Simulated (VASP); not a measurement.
# Sr3SnO: how cutoff and mesh change the relaxed cell, part 2 of 2

Aim: test the relaxed volume of Sr3SnO against cutoff and mesh. The starting structure is a computed structure from the Materials Project. The first relaxation on each setting starts from this cell expanded by 3 % in volume.

VASP 6.6.1.

Results so far: reference 26.52 Å³ an atom; a cutoff of 400 eV 26.11 Å³ an atom; a 3×3×3 mesh 26.44 Å³ an atom.

## Step 5: Relaxation with a cutoff of 680 eV

Level of this step: PBEsol; plane waves and PAW (Sn_d, Sr_sv, O) (VASP).

Against step 2 the input has ENCUT = 680. This run starts from the cell of an earlier relaxation, which isn't shown; the restart sets up the plane waves anew.

INCAR

```
SYSTEM = Sr3SnO
PREC = Accurate
ENCUT = 680
EDIFF = 1E-06
NELM = 100
ISMEAR = 1
SIGMA = 0.15
LREAL = .FALSE.
ALGO = Normal
GGA = PS
NBANDS = 31
LORBIT = 11
LWAVE = .FALSE.
LCHARG = .FALSE.
KPAR = 8
IBRION = 2
NSW = 50
ISIF = 3
EDIFFG = -0.006
```

POSCAR

```
Sr3SnO
1.0
    5.0987266956      0.0000000000      0.0000000000
    0.0000000000      5.0987266956      0.0000000000
    0.0000000000      0.0000000000      5.0987266956
Sn Sr O
1 3 1
Direct
    0.0000000000      0.0000000000      0.0000000000
    0.5000000000      0.5000000000      0.0000000000
    0.0000000000      0.5000000000      0.5000000000
    0.5000000000      0.0000000000      0.5000000000
    0.5000000000      0.5000000000      0.5000000000
```

KPOINTS

```
Automatic mesh
0
Gamma
6 6 6
0 0 0
```

PAW data sets: Sn_d, Sr_sv and O (PBE family, release 64).

Command:

```
$ mpirun -np 8 vasp_std
```

Output:

```text
[... set-up lines as in an earlier step ...]
 entering main loop
       N       E                     dE             d eps       ncg     rms          rms(c)
DAV:   1     0.562682958446E+03    0.56268E+03   -0.27496E+04  1261   0.209E+03
DAV:   2     0.480299765740E+02   -0.51465E+03   -0.49197E+03  1339   0.543E+02
DAV:   3    -0.206050534571E+02   -0.68635E+02   -0.67280E+02  1720   0.166E+02
DAV:   4    -0.251078762487E+02   -0.45028E+01   -0.44743E+01  1763   0.368E+01
[...]
DAV:  12    -0.228285915107E+02   -0.14779E-04   -0.15460E-04  1902   0.568E-02    0.195E-02
DAV:  13    -0.228285902125E+02    0.12982E-05   -0.10459E-05  1407   0.133E-02    0.962E-03
DAV:  14    -0.228285901375E+02    0.75031E-07   -0.63605E-07   952   0.486E-03
   1 F= -.22828590E+02 E0= -.22828666E+02  d E =-.228286E+02
[...]
reached required accuracy - stopping structural energy minimisation
```

It took 29 s on 8 MPI ranks of Intel Xeon Platinum 8259CL at 2.50GHz (Skylake/Cascade Lake), shared host; peak memory 3.2 GiB.

OUTCAR, selected parts (step 5):

```text
  Total       -0.0044831     -0.0044831     -0.0044831     -0.0000000     -0.0000000     -0.0000000
  in kB       -0.0541876     -0.0541876     -0.0541876     -0.0000000     -0.0000000     -0.0000000
  external PRESSURE =      -0.0541876 kB  Pullay stress =       0.0000000 kB

 POSITION                                       TOTAL-FORCE (eV/Angst)
 -----------------------------------------------------------------------------------
      0.00000      0.00000      0.00000         0.000000      0.000000      0.000000
      2.54936      2.54936      0.00000         0.000000      0.000000      0.000000
      0.00000      2.54936      2.54936         0.000000      0.000000      0.000000
      2.54936      0.00000      2.54936         0.000000      0.000000      0.000000
      2.54936      2.54936      2.54936         0.000000      0.000000      0.000000
 -----------------------------------------------------------------------------------
    total drift:                                0.000000     -0.000000     -0.000000

  FREE ENERGIE OF THE ION-ELECTRON SYSTEM (eV)
  ---------------------------------------------------
  free  energy   TOTEN  =       -22.8285901375 eV

  energy  without entropy=      -22.8288163505  energy(sigma->0) =      -22.82866554

[... 2 parts as in an earlier step ...]

[... 2 further parts left out ...]
[key lines of the parts left out:]
E-fermi :   4.3444
```

With a cutoff of 680 eV the cell ends at 26.510 Å³ an atom, -0.03 % from the reference.

## Step 6: Relaxation with an 8×8×8 mesh

Against step 2 the input has an 8×8×8 mesh. This run starts from the cell of an earlier relaxation, which isn't shown; the restart sets up the plane waves anew.

INCAR: that of step 5 with these lines changed.

```diff
@@ -2,3 +2,3 @@
 PREC = Accurate
-ENCUT = 680
+ENCUT = 520
 EDIFF = 1E-06
```

POSCAR: that of step 5 with these lines changed.

```diff
@@ -2,5 +2,5 @@
 1.0
-    5.0987266956      0.0000000000      0.0000000000
-    0.0000000000      5.0987266956      0.0000000000
-    0.0000000000      0.0000000000      5.0987266956
+    5.0998142146      0.0000000000      0.0000000000
+    0.0000000000      5.0998142146      0.0000000000
+    0.0000000000      0.0000000000      5.0998142146
 Sn Sr O
```

KPOINTS

```
Automatic mesh
0
Gamma
8 8 8
0 0 0
```

Command:

```
$ mpirun -np 8 vasp_std
```

Output:

```text
[... set-up lines as in an earlier step ...]
 entering main loop
       N       E                     dE             d eps       ncg     rms          rms(c)
DAV:   1     0.487516518857E+03    0.48752E+03   -0.24077E+04  2185   0.173E+03
DAV:   2     0.389160486869E+02   -0.44860E+03   -0.43108E+03  2307   0.470E+02
DAV:   3    -0.213961788100E+02   -0.60312E+02   -0.59400E+02  3129   0.151E+02
DAV:   4    -0.252442203998E+02   -0.38480E+01   -0.38285E+01  3034   0.323E+01
[...]
DAV:  11    -0.228309495306E+02    0.86955E-04   -0.81280E-04  2837   0.117E-01    0.403E-02
DAV:  12    -0.228309628037E+02   -0.13273E-04   -0.10637E-04  3283   0.536E-02    0.142E-02
DAV:  13    -0.228309627220E+02    0.81760E-07   -0.47576E-06  2607   0.101E-02
   1 F= -.22830963E+02 E0= -.22830979E+02  d E =-.228310E+02
[...]
reached required accuracy - stopping structural energy minimisation
```

It took 23 s on 8 MPI ranks; peak memory 2.8 GiB.

From OUTCAR (step 6):

```text
  Total       -0.0028415     -0.0028415     -0.0028415      0.0000000      0.0000000     -0.0000000
  in kB       -0.0343233     -0.0343233     -0.0343233      0.0000000      0.0000000     -0.0000000
  external PRESSURE =      -0.0343233 kB  Pullay stress =       0.0000000 kB

 POSITION                                       TOTAL-FORCE (eV/Angst)
 -----------------------------------------------------------------------------------
      0.00000      0.00000      0.00000         0.000000      0.000000      0.000000
      2.54991      2.54991      0.00000         0.000000      0.000000      0.000000
      0.00000      2.54991      2.54991         0.000000      0.000000      0.000000
      2.54991      0.00000      2.54991         0.000000      0.000000      0.000000
      2.54991      2.54991      2.54991         0.000000      0.000000      0.000000
 -----------------------------------------------------------------------------------
    total drift:                                0.000000      0.000000     -0.000000

  FREE ENERGIE OF THE ION-ELECTRON SYSTEM (eV)
  ---------------------------------------------------
  free  energy   TOTEN  =       -22.8309627220 eV

  energy  without entropy=      -22.8310119782  energy(sigma->0) =      -22.83097914

[... 1 part as in an earlier step ...]

[... 3 further parts left out ...]
[key lines of the parts left out:]
E-fermi :   4.2710
```

With an 8×8×8 mesh the cell ends at 26.527 Å³ an atom, +0.04 % from the reference.

## Step 7: Comparison

| run | volume (Å³/atom) | change (%) | pressure left (GPa) | core minutes |
| --- | --- | --- | --- | --- |
| reference | 26.517 | - | -0.01 | 7.68 |
| a cutoff of 400 eV | 26.11 | -1.54 | 0.0 | 7.87 |
| a 3×3×3 mesh | 26.44 | -0.29 | -0.01 | 1.68 |
| a cutoff of 680 eV | 26.51 | -0.03 | -0.01 | 13.6 |
| an 8×8×8 mesh | 26.527 | 0.04 | 0.0 | 10.8 |

Core minutes are wall time times ranks, summed over the relaxations behind a row (those for a bulk modulus apart), on shared hosts.

## Step 8: Summary of results

```yaml
volume_of_the_reference: 26.52 Å³/atom
volume_against_the_reference_a_cutoff_of_400_ev: -1.54 %
volume_against_the_reference_a_3x3x3_mesh: -0.29 %
volume_against_the_reference_a_cutoff_of_680_ev: -0.03 %
volume_against_the_reference_an_8x8x8_mesh: +0.04 %
```

In words: The volume moves most with a cutoff of 400 eV: -1.54 % against the reference (520 eV, 6×6×6 mesh). On finer settings it changes by -0.03 % with a cutoff of 680 eV and +0.04 % with an 8×8×8 mesh. A cell that shrinks at the lower cutoff is the usual mark of Pulay stress, the error that a plane-wave basis makes when it is kept while the volume changes. Further runs on this material are not shown.

[Lines on the potential files, build, host, timing and source positions are cut from VASP's logs without a mark.]

[Logs are printed without paths, hosts, clocks, repeated set-up lines and the standing remarks that a program may print on its own settings, such as how far it seeks lower states.]

[Hosts, paths, dates, database ids (printed as entryN), source tags and the programs' standing remarks are cut or masked in the printed files.]
